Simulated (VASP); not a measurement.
# LaS: how cutoff and mesh change the relaxed cell

How far does the relaxed cell of LaS depend on cutoff and k mesh? The starting structure is a measured crystal structure from the Crystallography Open Database.

Program: VASP 6.6.1. Level of theory: Kohn-Sham DFT with plane waves and PAW; PBEsol. Results are calculated unless marked as measured.

### 1. Set-up

Symmetry: Fm-3m, No. 225, cubic system. Conventional cell: a = 5.854 Å, b = 5.854 Å, c = 5.854 Å, α = 90.00°, β = 90.00°, γ = 90.00°. La has 6 S at 2.93 Å nearest. S has 6 La at 2.93 Å nearest. Farther neighbours and most contacts between anions are not listed.

Structure file:

```xyz
2
Lattice="0.0000 2.9270 2.9270 2.9270 0.0000 2.9270 2.9270 2.9270 0.0000" Properties=species:S:1:pos:R:3 pbc="T T T"
La    0.0000    0.0000    0.0000
S     2.9270    2.9270    2.9270
```

### 2. Reference relaxation

The input, INCAR:

```
SYSTEM = LaS
PREC = Accurate
ENCUT = 450
EDIFF = 1E-06
NELM = 100
ISMEAR = 1
SIGMA = 0.15
LREAL = .FALSE.
ALGO = Normal
GGA = PS
NBANDS = 14
LORBIT = 11
LWAVE = .FALSE.
LCHARG = .FALSE.
KPAR = 2
IBRION = 2
NSW = 50
ISIF = 3
EDIFFG = -0.01
```

The input, POSCAR:

```
LaS
1.0
    0.0000000000      2.9270000000      2.9270000000
    2.9270000000      0.0000000000      2.9270000000
    2.9270000000      2.9270000000      0.0000000000
La S
1 1
Direct
    0.0000000000      0.0000000000      0.0000000000
    0.5000000000      0.5000000000      0.5000000000
```

The input, KPOINTS:

```
Automatic mesh
0
Gamma
14 14 14
0 0 0
```

Potentials, in the order of the species: La and S (PBE family, release 64).

Run with:

```bash
> mpirun -np 2 vasp_std
```

Log:

```text
[banner, memory and clock lines left out]
running    2 mpi-ranks, on    1 nodes
 distrk:  each k-point on    1 cores,    2 groups
 distr:  one band on    1 cores,    1 groups

 POSCAR found type information on POSCAR LaS
 POSCAR found :  2 types and       2 ions
|                                                                             |
|               ----> ADVICE to this user running VASP <----                  |
|                                                                             |
|     You enforced a specific xc type in the INCAR file but a different       |
|     [... a line on the potential file left out ...]
|     I HOPE YOU KNOW WHAT YOU ARE DOING!                                     |
|                                                                             |

 LDA part: xc-table for (Slater+PW92), standard interpolation
 POSCAR, INCAR and KPOINTS ok, starting setup
 FFT: planning ... GRIDC
 FFT: planning ... GRID_SOFT
 FFT: planning ... GRID
 WAVECAR not read
 entering main loop
       N       E                     dE             d eps       ncg     rms          rms(c)
DAV:   1     0.139850848462E+03    0.13985E+03   -0.55944E+03  2952   0.141E+03
DAV:   2     0.185006933460E+01   -0.13800E+03   -0.13086E+03  3844   0.228E+02
DAV:   3    -0.133930331707E+02   -0.15243E+02   -0.14568E+02  4370   0.106E+02
DAV:   4    -0.142935170391E+02   -0.90048E+00   -0.77637E+00  5046   0.201E+01
DAV:   5    -0.143516014125E+02   -0.58084E-01   -0.57918E-01  4556   0.461E+00    0.459E+00
DAV:   6    -0.142050891247E+02    0.14651E+00   -0.42429E-01  4442   0.323E+00    0.312E+00
DAV:   7    -0.141879391500E+02    0.17150E-01   -0.98366E-02  5114   0.224E+00    0.132E+00
DAV:   8    -0.141883272700E+02   -0.38812E-03   -0.24279E-02  4614   0.139E+00    0.233E-01
DAV:   9    -0.141884944587E+02   -0.16719E-03   -0.58488E-03  5572   0.704E-01    0.120E-01
DAV:  10    -0.141888363512E+02   -0.34189E-03   -0.12224E-03  4160   0.295E-01    0.446E-02
DAV:  11    -0.141888870865E+02   -0.50735E-04   -0.90357E-04  5752   0.251E-01    0.432E-02
DAV:  12    -0.141889147361E+02   -0.27650E-04   -0.85415E-05  4616   0.766E-02    0.263E-02
DAV:  13    -0.141889285367E+02   -0.13801E-04   -0.37214E-05  4550   0.403E-02    0.168E-02
DAV:  14    -0.141889321144E+02   -0.35778E-05   -0.44426E-05  4636   0.582E-02    0.802E-03
DAV:  15    -0.141889323225E+02   -0.20811E-06   -0.26909E-06  4206   0.148E-02
   1 F= -.14188932E+02 E0= -.14188878E+02  d E =-.141889E+02
 curvature:   0.00 expect dE= 0.000E+00 dE for cont linesearch  0.000E+00
 trial: gam= 0.00000 g(F)=  0.186E-60 g(S)=  0.353E-01 ort = 0.000E+00 (trialstep = 0.100E+01)
 search vector abs. value=  0.353E-01
 bond charge predicted
       N       E                     dE             d eps       ncg     rms          rms(c)
DAV:   1    -0.144007501672E+02   -0.21182E+00   -0.66026E+00  3902   0.250E+01    0.300E+00
DAV:   2    -0.142354835597E+02    0.16527E+00   -0.47422E-01  4778   0.975E+00    0.114E+00
DAV:   3    -0.141886200725E+02    0.46863E-01   -0.22722E-01  4940   0.447E+00    0.617E-01
DAV:   4    -0.141893619930E+02   -0.74192E-03   -0.15280E-02  4926   0.131E+00    0.213E-01
DAV:   5    -0.141894968187E+02   -0.13483E-03   -0.36859E-03  5422   0.537E-01    0.137E-01
DAV:   6    -0.141896453165E+02   -0.14850E-03   -0.52849E-04  5346   0.134E-01    0.490E-02
DAV:   7    -0.141896308321E+02    0.14484E-04   -0.13258E-04  4892   0.106E-01    0.359E-02
DAV:   8    -0.141896390526E+02   -0.82204E-05   -0.16641E-05  4050   0.353E-02    0.171E-02
DAV:   9    -0.141896411692E+02   -0.21166E-05   -0.77877E-06  5240   0.180E-02    0.965E-03
DAV:  10    -0.141896437562E+02   -0.25870E-05   -0.11607E-05  3844   0.246E-02    0.345E-03
DAV:  11    -0.141896438572E+02   -0.10096E-06   -0.10950E-06  3340   0.135E-02
   2 F= -.14189644E+02 E0= -.14189618E+02  d E =-.711535E-03
 trial-energy change:   -0.000712  1 .order    0.000088   -0.035264    0.035441
 step:   0.5157(harm=  0.4987)  dis= 0.00000  next Energy=   -14.198135 (dE=-0.920E-02)
 bond charge predicted
       N       E                     dE             d eps       ncg     rms          rms(c)
DAV:   1    -0.142490568486E+02   -0.59413E-01   -0.15375E+00  3788   0.117E+01    0.140E+00
DAV:   2    -0.142076214946E+02    0.41435E-01   -0.16175E-01  5050   0.521E+00    0.522E-01
DAV:   3    -0.141980693424E+02    0.95522E-02   -0.39862E-02  4938   0.170E+00    0.200E-01
DAV:   4    -0.141981222615E+02   -0.52919E-04   -0.15446E-03  5484   0.251E-01    0.142E-01
DAV:   5    -0.141981579947E+02   -0.35733E-04   -0.30269E-04  5356   0.123E-01    0.537E-02
DAV:   6    -0.141981785129E+02   -0.20518E-04   -0.14257E-04  4628   0.988E-02    0.935E-03
DAV:   7    -0.141981814775E+02   -0.29646E-05   -0.26047E-05  5566   0.410E-02    0.914E-03
DAV:   8    -0.141981827538E+02   -0.12764E-05   -0.36149E-06  3792   0.143E-02    0.445E-03
DAV:   9    -0.141981834285E+02   -0.67466E-06   -0.17125E-06  3372   0.990E-03
   3 F= -.14198183E+02 E0= -.14198148E+02  d E =-.925111E-02
 curvature:  -0.25 expect dE=-0.196E-06 dE for cont linesearch -0.196E-06
 trial: gam=-0.00470 g(F)=  0.167E-66 g(S)=  0.785E-06 ort = 0.166E-03 (trialstep = 0.903E+00)
 search vector abs. value=  0.117E-09
 reached required accuracy - stopping structural energy minimisation
```

The job ended after 3.4 min (2 MPI ranks of AMD EPYC 7R43, shared host; peak memory 0.4 GiB).

Lines that name or quote the potential files are left out of all logs, and their timing lines are given in words.

OUTCAR, selected parts (step 2):

```text
ion  position               nearest neighbor table
   1  0.000  0.000  0.000-   2 2.93   2 2.93   2 2.93   2 2.93   2 2.93   2 2.93
   2  0.500  0.500  0.500-   1 2.93   1 2.93   1 2.93   1 2.93   1 2.93   1 2.93

  LATTYP: Found a face centered cubic cell.
 ALAT       =     5.8540000000

 Subroutine GETGRP returns: Found 48 space group operations
 (whereof 48 operations were pure point group operations)

The static configuration has the point symmetry O_h .

 Found    104 irreducible k-points:

   k-points           NKPTS =    104   k-points in BZ     NKDIM =    104   number of bands    NBANDS=     14

   dimension x,y,z NGX =    30 NGY =   30 NGZ =   30
   dimension x,y,z NGXF=    60 NGYF=   60 NGZF=   60

   ENCUT  =  450.0 eV  33.07 Ry    5.75 a.u.   7.16  7.16  7.16*2*pi/ulx,y,z

   NELECT =      17.0000    total number of electrons

 k-points in reciprocal lattice and weights: Automatic mesh
   0.00000000  0.00000000  0.00000000       0.000
   0.07142857  0.00000000  0.00000000       0.003
   0.14285714  0.00000000  0.00000000       0.003
   0.21428571  0.00000000  0.00000000       0.003
   0.28571429  0.00000000  0.00000000       0.003
   0.35714286  0.00000000  0.00000000       0.003
   0.42857143  0.00000000  0.00000000       0.003
   0.50000000  0.00000000  0.00000000       0.001
   0.07142857  0.07142857  0.00000000       0.002
[...]
-0.28571429  0.42857143  0.21428571       0.009
  -0.28571429  0.50000000  0.21428571       0.004

 average (electrostatic) potential at core
       1 -95.0756       2 -83.3892

 E-fermi :   9.0267

 k-point     1 :       0.0000    0.0000    0.0000
  band No.  band energies     occupation
    ...
      4      -7.4019      2.00000
      5      -4.8687      2.00000
      6       5.8037      2.00000
      7       5.8037      2.00000
      8       5.8037      2.00000
      9       9.1950     -0.06720
     10       9.1950     -0.06720
     11       9.1950     -0.06720
     12      10.2083     -0.00000
     13      10.2083     -0.00000
    ...

 k-point     2 :       0.0714    0.0000    0.0000
  band No.  band energies     occupation
    ...
      4      -7.4051      2.00000
      5      -4.7527      2.00000
      6       5.6124      2.00000
      7       5.6856      2.00000
      8       5.6856      2.00000
      9       9.1668     -0.03367
     10       9.2739     -0.04176
     11       9.2739     -0.04176
     12      10.3513     -0.00000
     13      10.3513     -0.00000
    ...

 k-point     3 :       0.1429    0.0000    0.0000
  band No.  band energies     occupation
    ...
      4      -7.4140      2.00000
      5      -4.4637      2.00000
      6       5.1437      2.00000
      7       5.3944      2.00000
      8       5.3944      2.00000
      9       9.1427      0.03438
     10       9.4950     -0.00009
     11       9.4950     -0.00009
     12      10.6559     -0.00000
     13      10.6559     -0.00000
    ...

  Total       -0.0032941     -0.0032941     -0.0032941      0.0000000      0.0000000      0.0000000
  in kB       -0.1080218     -0.1080218     -0.1080218      0.0000000      0.0000000      0.0000000
  external PRESSURE =      -0.1080218 kB  Pullay stress =       0.0000000 kB

  energy-cutoff  :      450.00
  volume of cell :       48.86
      direct lattice vectors                 reciprocal lattice vectors
     0.000000000  2.901582797  2.901582797    -0.172319742  0.172319742  0.172319742
     2.901582797  0.000000000  2.901582797     0.172319742 -0.172319742  0.172319742
     2.901582797  2.901582797 -0.000000000     0.172319742  0.172319742 -0.172319742

 POSITION                                       TOTAL-FORCE (eV/Angst)
 -----------------------------------------------------------------------------------
      0.00000      0.00000      0.00000         0.000000      0.000000      0.000000
      2.90158      2.90158      2.90158         0.000000      0.000000     -0.000000
 -----------------------------------------------------------------------------------
    total drift:                               -0.000000      0.000000      0.000000

  FREE ENERGIE OF THE ION-ELECTRON SYSTEM (eV)
  ---------------------------------------------------
  free  energy   TOTEN  =       -14.1981834285 eV

  energy  without entropy=      -14.1980757554  energy(sigma->0) =      -14.19814754

 reached required accuracy - stopping structural energy minimisation

 total charge
# of ion       s       p       d       f       tot
--------------------------------------------------
    1        2.022   5.634   0.762   0.180   8.598
    2        1.318   2.421   0.000   0.000   3.740
--------------------------------------------------
tot          3.340   8.055   0.762   0.180  12.338

[... 3 further parts left out ...]
```

CONTCAR:

```
LaS
   1.00000000000000
     0.0000000000000000    2.9015827972735231    2.9015827972735231
     2.9015827972735231    0.0000000000000000    2.9015827972735231
     2.9015827972735231    2.9015827972735231   -0.0000000000000000
  La              S
     1     1
Direct
     0.0000000000000000    0.0000000000000000    0.0000000000000000
     0.5000000000000000    0.5000000000000000    0.5000000000000000
```

This run has no spin polarisation. Its electron count is odd, so without a moment it is a metal by construction. The PAW data sets were made with PBE, which is usual practice but a small mismatch for other functionals. The run keeps the 48 symmetry operations of its start, so it cannot find a distortion of lower symmetry.

The reference relaxation ends at 24.429 Å³ an atom.

### 3. Relaxation with a cutoff of 260 eV

Against step 2 the input has ENCUT = 260. This run starts from the cell of an earlier relaxation, which isn't shown; the restart sets up the plane waves anew.

Edit INCAR of step 2 so:

```diff
@@ -2,3 +2,3 @@
 PREC = Accurate
-ENCUT = 450
+ENCUT = 260
 EDIFF = 1E-06
```

The input, POSCAR:

```
LaS
1.0
    0.0000000000      2.8954900262      2.8954900262
    2.8954900262      0.0000000000      2.8954900262
    2.8954900262      2.8954900262      0.0000000000
La S
1 1
Direct
    0.0000000000      0.0000000000      0.0000000000
    0.5000000000      0.5000000000      0.5000000000
```

KPOINTS is that of step 2.

Run with:

```bash
> mpirun -np 2 vasp_std
```

Log:

```text
[banner, memory and clock lines left out]
running    2 mpi-ranks, on    1 nodes
[...]
[... a notice as in an earlier step ...]

 LDA part: xc-table for (Slater+PW92), standard interpolation
 POSCAR, INCAR and KPOINTS ok, starting setup
[...]
entering main loop
       N       E                     dE             d eps       ncg     rms          rms(c)
DAV:   1     0.116328933533E+03    0.11633E+03   -0.39384E+03  2928   0.855E+02
DAV:   2    -0.221498995829E+01   -0.11854E+03   -0.11380E+03  3744   0.211E+02
DAV:   3    -0.137342705120E+02   -0.11519E+02   -0.11032E+02  4328   0.808E+01
DAV:   4    -0.143277367890E+02   -0.59347E+00   -0.51087E+00  5168   0.163E+01
[...]
DAV:  11    -0.141920627394E+02   -0.58341E-05   -0.29436E-04  5530   0.139E-01    0.281E-02
DAV:  12    -0.141920653313E+02   -0.25918E-05   -0.13871E-05  4912   0.265E-02    0.123E-02
DAV:  13    -0.141920654778E+02   -0.14654E-06   -0.52291E-06  4686   0.174E-02
   1 F= -.14192065E+02 E0= -.14192030E+02  d E =-.141921E+02
[...]
DAV:   2    -0.141921633651E+02    0.43067E-03   -0.14122E-03  5018   0.465E-01    0.543E-02
DAV:   3    -0.141920548197E+02    0.10855E-03   -0.48762E-04  4872   0.190E-01    0.262E-02
DAV:   4    -0.141920575201E+02   -0.27004E-05   -0.21114E-05  5256   0.337E-02    0.137E-02
DAV:   5    -0.141920601644E+02   -0.26443E-05   -0.47941E-06  4744   0.136E-02    0.446E-03
DAV:   6    -0.141920609635E+02   -0.79906E-06   -0.95429E-07  3224   0.112E-02
   2 F= -.14192061E+02 E0= -.14192027E+02  d E =0.451434E-05
 trial-energy change:    0.000005  1 .order   -0.000001   -0.000090    0.000087
 step:   0.4584(harm=  0.5074)  dis= 0.00000  next Energy=   -14.192086 (dE=-0.200E-04)
[...]
N       E                     dE             d eps       ncg     rms          rms(c)
DAV:   1    -0.141922441961E+02   -0.18403E-03   -0.48322E-03  3926   0.636E-01    0.785E-02
DAV:   2    -0.141921197961E+02    0.12440E-03   -0.43462E-04  5310   0.259E-01    0.294E-02
DAV:   3    -0.141920882406E+02    0.31556E-04   -0.14474E-04  4814   0.103E-01    0.145E-02
DAV:   4    -0.141920876921E+02    0.54846E-06   -0.59860E-06  5182   0.175E-02
   3 F= -.14192088E+02 E0= -.14192053E+02  d E =-.222143E-04
[...]
reached required accuracy - stopping structural energy minimisation
```

The job ended after 61 s (2 MPI ranks; peak memory 0.26 GiB; 2 min of CPU time).

Parts of OUTCAR (step 3):

```text
  Total        0.0027256      0.0027256      0.0027256      0.0000000      0.0000000     -0.0000000
  in kB        0.0900501      0.0900501      0.0900501      0.0000000      0.0000000     -0.0000000
  external PRESSURE =       0.0900501 kB  Pullay stress =       0.0000000 kB

 POSITION                                       TOTAL-FORCE (eV/Angst)
 -----------------------------------------------------------------------------------
      0.00000      0.00000      0.00000         0.000000      0.000000      0.000000
      2.89436      2.89436      2.89436        -0.000000     -0.000000     -0.000000
 -----------------------------------------------------------------------------------
    total drift:                                0.000000     -0.000000     -0.000000

  FREE ENERGIE OF THE ION-ELECTRON SYSTEM (eV)
  ---------------------------------------------------
  free  energy   TOTEN  =       -14.1920876921 eV

  energy  without entropy=      -14.1919830440  energy(sigma->0) =      -14.19205281

[... 2 parts as in an earlier step ...]

[... 2 further parts left out ...]
[key lines of the parts left out:]
E-fermi :   9.1057
```

With a cutoff of 260 eV the cell ends at 24.247 Å³ an atom, -0.74 % from the reference.

### 4. Relaxation with a 7×7×7 mesh

Against step 2 the input has a 7×7×7 mesh.

Edit INCAR of step 3 so:

```diff
@@ -2,3 +2,3 @@
 PREC = Accurate
-ENCUT = 260
+ENCUT = 450
 EDIFF = 1E-06
```

The input, POSCAR:

```
LaS
1.0
    0.0000000000      2.9270000000      2.9270000000
    2.9270000000      0.0000000000      2.9270000000
    2.9270000000      2.9270000000      0.0000000000
La S
1 1
Direct
    0.0000000000      0.0000000000      0.0000000000
    0.5000000000      0.5000000000      0.5000000000
```

The input, KPOINTS:

```
Automatic mesh
0
Gamma
7 7 7
0 0 0
```

Run with:

```bash
> mpirun -np 2 vasp_std
```

Log:

```text
[... set-up lines as in an earlier step ...]
 entering main loop
       N       E                     dE             d eps       ncg     rms          rms(c)
DAV:   1     0.138565005039E+03    0.13857E+03   -0.56418E+03   576   0.141E+03
DAV:   2    -0.952251870953E+00   -0.13952E+03   -0.13301E+03   776   0.228E+02
DAV:   3    -0.137079440837E+02   -0.12756E+02   -0.12432E+02   866   0.981E+01
DAV:   4    -0.142983807300E+02   -0.59044E+00   -0.55121E+00  1016   0.185E+01
[...]
DAV:  13    -0.141778064981E+02   -0.14052E-04   -0.40340E-05   880   0.409E-02    0.161E-02
DAV:  14    -0.141778093560E+02   -0.28579E-05   -0.33387E-05   916   0.497E-02    0.656E-03
DAV:  15    -0.141778095072E+02   -0.15122E-06   -0.18233E-06   716   0.120E-02
   1 F= -.14177810E+02 E0= -.14177042E+02  d E =-.141778E+02
[...]
N       E                     dE             d eps       ncg     rms          rms(c)
DAV:   1    -0.143790946904E+02   -0.20129E+00   -0.62337E+00   740   0.242E+01    0.292E+00
[...]
2 F= -.14178540E+02 E0= -.14177761E+02  d E =-.730159E-03
 trial-energy change:   -0.000730  1 .order    0.000031   -0.033256    0.033317
 step:   0.5167(harm=  0.4995)  dis= 0.00000  next Energy=   -14.186505 (dE=-0.870E-02)
[...]
N       E                     dE             d eps       ncg     rms          rms(c)
DAV:   1    -0.142348709587E+02   -0.56332E-01   -0.14475E+00   728   0.113E+01    0.136E+00
DAV:   2    -0.141952766976E+02    0.39594E-01   -0.15346E-01   932   0.500E+00    0.500E-01
DAV:   3    -0.141864616885E+02    0.88150E-02   -0.35969E-02   956   0.162E+00    0.187E-01
DAV:   4    -0.141864880819E+02   -0.26393E-04   -0.13307E-03  1002   0.237E-01    0.134E-01
DAV:   5    -0.141865227314E+02   -0.34649E-04   -0.39671E-04   998   0.134E-01    0.443E-02
DAV:   6    -0.141865402214E+02   -0.17490E-04   -0.12890E-04   972   0.901E-02    0.103E-02
DAV:   7    -0.141865423966E+02   -0.21751E-05   -0.21477E-05  1038   0.372E-02    0.840E-03
DAV:   8    -0.141865437996E+02   -0.14030E-05   -0.43729E-06   772   0.148E-02    0.347E-03
DAV:   9    -0.141865441825E+02   -0.38295E-06   -0.19304E-07   358   0.619E-03
   3 F= -.14186544E+02 E0= -.14185768E+02  d E =-.873468E-02
[...]
reached required accuracy - stopping structural energy minimisation
```

Elapsed: 46 s, on 2 MPI ranks; peak memory 0.29 GiB; 90 s of CPU time.

OUTCAR, selected parts (step 4):

```text
  Total       -0.0039025     -0.0039025     -0.0039025      0.0000000      0.0000000      0.0000000
  in kB       -0.1278819     -0.1278819     -0.1278819      0.0000000      0.0000000      0.0000000
  external PRESSURE =      -0.1278819 kB  Pullay stress =       0.0000000 kB

 POSITION                                       TOTAL-FORCE (eV/Angst)
 -----------------------------------------------------------------------------------
      0.00000      0.00000      0.00000        -0.000000      0.000000     -0.000000
      2.90227      2.90227      2.90227         0.000000     -0.000000      0.000000
 -----------------------------------------------------------------------------------
    total drift:                               -0.000000      0.000000      0.000000

  FREE ENERGIE OF THE ION-ELECTRON SYSTEM (eV)
  ---------------------------------------------------
  free  energy   TOTEN  =       -14.1865441825 eV

  energy  without entropy=      -14.1842164765  energy(sigma->0) =      -14.18576828

[... 1 part as in an earlier step ...]

[... 3 further parts left out ...]
[key lines of the parts left out:]
E-fermi :   9.1299
```

With a 7×7×7 mesh the cell ends at 24.446 Å³ an atom, +0.07 % from the reference.

(Part 1 of 2 ends here.)

[Lines on the potential files, build, host, timing and source positions are cut from VASP's logs without a mark.]

[Logs are printed without paths, hosts, clocks, repeated set-up lines and the standing remarks that a program may print on its own settings, such as how far it seeks lower states.]

[Hosts, paths, dates, database ids (printed as entryN), source tags and the programs' standing remarks are cut or masked in the printed files.]
